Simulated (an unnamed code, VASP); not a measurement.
# Cross-check of TiH between VASP and the unnamed code

Wanted: the spread between two codes on one cell, functional and k mesh. The cell is taken from a series of runs on this material, whose earlier steps may have relaxed, scaled, displaced or heated it; both programs get it as it stands.

Program: the unnamed code. Level of theory: plane waves, with VASP 6.6.1 beside it; LDA. Results are calculated unless marked as measured.

## 1. The structure

The structure is cubic, space group Fm-3m (No. 225). The conventional cell has a = 4.144 Å, b = 4.144 Å, c = 4.144 Å, α = 90.00°, β = 90.00°, γ = 90.00°. Nearest to Ti lie 6 H at 2.07 Å. Nearest to H lie 6 Ti at 2.07 Å. Farther neighbours are not listed.

## 2. The unnamed code: zone-centre phonons, LDA

The unnamed code runs on its default PAW (the set named soft_2) files.

Second derivatives magnify differences that forces hide, and they need a tight electronic threshold.

File input.yaml:

```yaml
crystal:
  lattice:
    - [0.0, 2.0718803022, 2.0718803022]
    - [2.0718803022, 0.0, 2.0718803022]
    - [2.0718803022, 2.0718803022, 0.0]
  atoms:
    - { symbol: Ti, position: [0.0, 0.0, 0.0] }
    - { symbol: H, position: [0.5, 0.5, 0.5] }
kpoints:
  mp_grid: { grid: [16, 16, 16] }
hamiltonian:
  xc: lda
scf:
  occupations: { method: methfessel_paxton, width: 0.15 }
output:
  eigenvalues: true
phonons:
  method: dfpt
  qmesh: [4, 4, 4]
  temperatures: { t_max: 1000, t_step: 50 }
  qpath:
    path:
      - [[0.0, 0.0, 0.0], [0.5, 0.0, 0.5], [0.625, 0.25, 0.625]]
      - [[0.375, 0.375, 0.75], [0.0, 0.0, 0.0], [0.5, 0.5, 0.5], [0.5, 0.25, 0.75], [0.5, 0.0, 0.5]]
    npoints: 10
```

Run with:

```
$ dft run input.yaml --threads 4 --pin off --max-ram 7168MiB --backend cpu --events-out ev --progress --plain --runs-dir out
```

Numbers of over 12 decimals in the logs are rounded to 6 here.

Output:

```text
Engine: dft, aarch64-unknown-linux-gnu
Pseudopotentials: kind: paw
Pseudopotential: Ti, paw, valence charge 12, recommended cutoff 420 eV (normal), Ti.paw
Pseudopotential: H, paw, valence charge 1, recommended cutoff 420 eV (normal), H.paw
Functional definition: SPW92
  exchange = slater_x
  correlation = pw_c
Crystal: 2 atoms, lattice volume = 17.788 Å³
Basis set: ecut = 420 eV, 331 PW (Γ), exchange–correlation on 40×40×40 points (8 copies of the dense FFT grid, shifted against one another)
Bands: 11, of which v1, the nominal top of the filled ones, is band 7 counted from 1 (6 counted from 0)
Symmetry: 48 space group operations
k-points: 145 of 4096
Non-local potential: Ti, projectors of the file, l = 0: 3, l = 1: 2, l = 2: 3, l = 3: 1
Non-local potential: H, projectors of the file, l = 0: 2, l = 1: 1
PAW form: soft (Blöchl's): semilocal exchange-correlation on the pseudo side does not see the compensation charge
PAW frozen core: Ti, regenerated for the run's functional, and the local potential with it (the file was generated under x = pbe(κ = 0.804, μ = 0.219515), c = pbe(β = 0.066725))
PAW one-centre angular grid: Ti, 590 points (default); XC on 64 Gauss nodes
PAW one-centre angular grid: H, 110 points (default); XC on 64 Gauss nodes
Initial density: superposition of atomic densities (neutral atoms: chi_scale 0, normalization atom), corrected by the library's trained network
Initial wavefunctions: pseudopotential atomic-orbital guess
Functional: x = slater, c = lda
SCF iter   1: F=—  HF=-2466.776020 eV  |F-HF|=—  |Δ(HF+E_count)|=         —  Δρ=1.04e-2  dr2=1.44e-2  ethr=1.77e-3  ⟨swp⟩=4.3  Hψ=8255  notcnv=0
preconditioner: auto → none  [metal: Δε(μ)=0.017 eV  Ē_g=6.702 eV  σ=0.150 eV  W_gap=0.09  n_scr=0 (ndim 8)  ℏωp=19.7 eV  f_vac=0.000  D(μ)=1.79/eV (n_scr^D=14)]
SCF iter   2: F=—  HF=-2466.770455 eV  |F-HF|=—  |Δ(HF+E_count)|=   5.57e-3  S|Δr|=    0.00e0  Δρ=3.36e-3  dr2=1.36e-3  ethr=1.11e-4  ⟨swp⟩=1.0  Hψ=2755  notcnv=0
SCF iter   3: F=—  HF=-2466.769997 eV  |F-HF|=—  |Δ(HF+E_count)|=   4.58e-4  S|Δr|=    0.00e0  Δρ=6.31e-4  dr2=3.78e-5  ethr=1.04e-5  ⟨swp⟩=2.0  Hψ=1720  notcnv=0
SCF iter   4: F=—  HF=-2466.769992 eV  |F-HF|=—  |Δ(HF+E_count)|=   4.24e-6  S|Δr|=    0.00e0  Δρ=2.43e-4  dr2=6.90e-6  ethr=2.90e-7  ⟨swp⟩=2.2  Hψ=2332  notcnv=0
SCF iter   5: F=—  HF=-2466.769989 eV  |F-HF|=—  |Δ(HF+E_count)|=   3.47e-6  S|Δr|=    0.00e0  Δρ=8.99e-5  dr2=8.86e-7  ethr=5.31e-8  ⟨swp⟩=2.5  Hψ=2183  notcnv=0
SCF iter   6: F=—  HF=-2466.769988 eV  |F-HF|=—  |Δ(HF+E_count)|=   4.02e-7  S|Δr|=    0.00e0  Δρ=1.66e-5  dr2=2.83e-8  ethr=6.81e-9  ⟨swp⟩=2.8  Hψ=2481  notcnv=0
SCF iter   7: F=—  HF=-2466.769988 eV  |F-HF|=—  |Δ(HF+E_count)|=   8.40e-9  S|Δr|=    0.00e0  Δρ=1.56e-6  dr2=2.50e-10  ethr=2.18e-10  ⟨swp⟩=2.2  Hψ=2314  notcnv=0
SCF iter   8: F=-2466.769988 eV  HF=-2466.769988 eV  |F-HF|=4.55e-13  |Δ(HF+E_count)|=  8.05e-11  S|Δr|=    0.00e0  Δρ=8.70e-8  dr2=6.52e-13  ethr=1.00e-12  ⟨swp⟩=3.6  Hψ=6694  notcnv=0
SCF 1 converged in 8 iterations: F = -2466.769988 eV  dr2 = 6.52e-13
  greatest PAW one-centre occupation: 0.999 electrons in one spin orbital (limit 2), on the Ti atom at site 0 (counted from 0), in its partial waves of l = 0
phonons: the bands overlap, so this run is a metal and interpolates without the dipole-dipole term. If the crystal is really an insulator or semiconductor, its LO-TO splitting is missing
NSCF: frozen V_eff on 145 k-points
NSCF: frozen V_eff on 349 k-points
DFPT response loops at q = (0, 0, 0) (fractional): preconditioner auto → Kerker (q_TF=auto, 2.589 Å⁻¹) (partly filled bands, converged f_vac=0.000); β = 1.00, the filter's whole step (`scf.mixing.beta` (0.50) is not read by the response loops under this deck's `scf.mixing.preconditioner`; to damp them name `kerker` or `kerker_dos`, under which they read `scf.mixing.beta`, and type it under 1.00, their step now; both keys bind the ground state too); Broyden in place of MSR1
NSCF: frozen V_eff on 4352 k-points
DFPT response loops at q = (0, 0, 0.25) (fractional): mixed as the last ones told, above
NSCF: frozen V_eff on 2196 k-points
DFPT response loops at q = (0, 0, -0.5) (fractional): mixed as the last ones told, above
NSCF: frozen V_eff on 2320 k-points
DFPT response loops at q = (0, 0.25, 0.25) (fractional): mixed as the last ones told, above
NSCF: frozen V_eff on 8192 k-points
DFPT response loops at q = (0, 0.25, -0.5) (fractional): mixed as the last ones told, above
NSCF: frozen V_eff on 4352 k-points
DFPT response loops at q = (0, 0.25, -0.25) (fractional): mixed as the last ones told, above
NSCF: frozen V_eff on 1242 k-points
DFPT response loops at q = (0, -0.5, -0.5) (fractional): mixed as the last ones told, above
NSCF: frozen V_eff on 2320 k-points
DFPT response loops at q = (0.25, -0.5, -0.25) (fractional): mixed as the last ones told, above
SCF converged after 8 iterations
Stability not checked: this state was not tested for a lower state beside it, because cold or Methfessel-Paxton smearing, or corrected tetrahedra, fill the levels in a way that the test cannot read (fill_not_monotonic; see scf.lower_state_search)
Free energy (F): -2466.769988 eV
Harris-Foulkes:  -2466.769988 eV  (|F-HF|=4.55e-13)
Internal energy: -2466.770864 eV  (E = F + TS)
E sigma→0 (E₀):  -2466.770207 eV
Entropy (-TS):   0.000875 eV (0.438 meV/atom)
Fermi energy:    13.775750 eV
--- Per-component energies (eV) ---
  E_band       = -144.324944
  E_kinetic    = 288.405575
  E_local      = -785.129748  (includes V_loc(G=0)·N_el)
  E_nonlocal   = 13.514585
  E_hartree    = 323.257548
  E_xc         = -106.786787
  E_vxc        = -134.878033  (∫ρ·V_xc dr)
  E_paw        = -999.809861  (= ΣΔE_a)
  E_vpaw       = -172.751269  (= ΣTr[D̂ρ^β])
  E_aug_tail   = -0.001124  (compensation charges beyond the density's cutoff)
  E_ewald      = -1200.547001
  E_core_change = 0.325950  (= ΣΔE_core)
  E_smearing   = 0.000875  (= −TS)
  E_closure    = 0.000000  (closes the sum)
  Σ components = -2466.769988   (vs F -2466.769988, Δ=0.00e0)
--- Band table (eV; the first three rows and the last of 145) ---
  k-point 0: bands = [... 3 lower, -18.5091, 4.2689, 14.4627, 14.4627, 14.4627, 15.9612, 15.9612, 24.7824]
  k-point 1: bands = [... 3 lower, -18.5123, 4.3820, 14.3752, 14.5077, 14.5077, 15.9193, 15.9193, 24.2830]
  k-point 2: bands = [... 3 lower, -18.5214, 4.7138, 14.1213, 14.6116, 14.6116, 15.8351, 15.8351, 23.2316]
  k-point 144: bands = [... 3 lower, -18.7647, 7.7096, 13.0220, 13.0220, 15.2716, 17.5443, 19.9805, 21.1888]
--- Phonons (Γ-DFPT): 2 representative perturbations + reference (Σ response iterations 7) ---
  ASR residual: 5.212e-6 → 0.000e0 eV/Å²; symmetrization residual: 8.636e-7 eV/Å²
  ASR residual per site (eV/Å²): 3.32e-6 5.21e-6
  Γ frequencies (cm⁻¹): 0.00 0.00 0.00 909.27 909.27 909.27
--- Phonons (arbitrary-q DFPT): 8 irreducible q on the 4×4×4 mesh ---
  q = [0.0000, 0.0000, 0.0000] (star 1, of the zone-centre solve; hermiticity 5.75e-7, symmetrization 5.61e-13): -0.00 -0.00 0.00 909.27 909.27 909.27
  q = [0.0000, 0.0000, 0.2500] (star 8, 2 solved perturbations on 2176 of 4096 k-point pairs; hermiticity 3.53e-7, symmetrization 3.56e-8): 55.11 55.11 196.31 893.24 913.66 913.66
  q = [0.0000, 0.0000, -0.5000] (star 4, 2 solved perturbations on 1098 of 4096 k-point pairs; hermiticity 5.57e-9, symmetrization 2.78e-9): 153.94 153.94 306.02 848.10 923.94 923.94
  q = [0.0000, 0.2500, 0.2500] (star 6, 4 solved perturbations in 3616 linear systems a pass and spin channel, the states on 1160 of 4096 k-point pairs; hermiticity 2.08e-7, symmetrization 3.66e-8): 125.87 125.87 134.23 892.72 892.72 941.41
  q = [0.0000, 0.2500, -0.5000] (star 24, 4 solved perturbations in 12544 linear systems a pass and spin channel, the states on 4096 of 4096 k-point pairs; hermiticity 9.73e-8, symmetrization 4.10e-8): 150.07 169.77 255.25 894.02 909.43 923.33
  q = [0.0000, 0.2500, -0.2500] (star 12, 4 solved perturbations in 6672 linear systems a pass and spin channel, the states on 2176 of 4096 k-point pairs; hermiticity 2.07e-7, symmetrization 9.56e-8): 70.77 167.00 250.58 877.43 918.69 928.70
  q = [0.0000, -0.5000, -0.5000] (star 3, 4 solved perturbations in 1940 linear systems a pass and spin channel, the states on 621 of 4096 k-point pairs; hermiticity 8.58e-8, symmetrization 4.87e-9): 207.86 207.86 217.53 905.03 905.03 916.32
  q = [0.2500, -0.5000, -0.2500] (star 6, 4 solved perturbations in 3498 linear systems a pass and spin channel, the states on 1160 of 4096 k-point pairs; hermiticity 1.25e-7, symmetrization 2.31e-8): 189.77 200.05 200.05 891.33 891.33 942.28
  sum rule: each row above includes the acoustic sum rule's correction from the zone centre's row sums; it moved no ω² by more than (1.19 cm⁻¹)²
  mesh force constants: q→R imaginary residual 1.23e-18; ASR residual 5.212e-6 → 0.000e0 eV/Å²; symmetrization residual 4.441e-15 eV/Å²
  interpolated dispersion: 62 rows × 6 modes
  density of states and harmonic sums: on the 28×28×28 q-mesh, interpolated from the force constants of a 4×4×4 supercell (no non-analytic term)
  largest difference from the sums on the solved wave vectors: F 1.67e-2 eV, S 2.26e-5 and C_V 6.55e-6 eV/K
  zero-point energy: 0.200095 eV/cell   skipped modes (ω ≤ 0): 89, of them read as no rigid motion or as one in doubt: 86 (1.152e-1 modes/cell left out, lowest -74.98 cm⁻¹)   left out of the sums: 1.92e-2 of the cell's modes: C_V's classical limit lies that fraction below 3 k_B per atom; for a crystal, a wire or a layer, F and S can be off by more, and a phonons.interpolated_qmesh denser along its periods is the remedy for the sampling
```

It took 1.8 min on 4 threads of Arm Neoverse V2, shared host.

(Continued in part 2 of 2.)

[Lines on the potential files, build, host, timing and source positions are cut from VASP's logs without a mark.]

[Logs are printed without paths, hosts, clocks, repeated set-up lines and the standing remarks that a program may print on its own settings, such as how far it seeks lower states.]

[Hosts, paths, dates, database ids (printed as entryN), source tags and the programs' standing remarks are cut or masked in the printed files.]

[VASP runs that did not converge can be left out without a line of their own.]
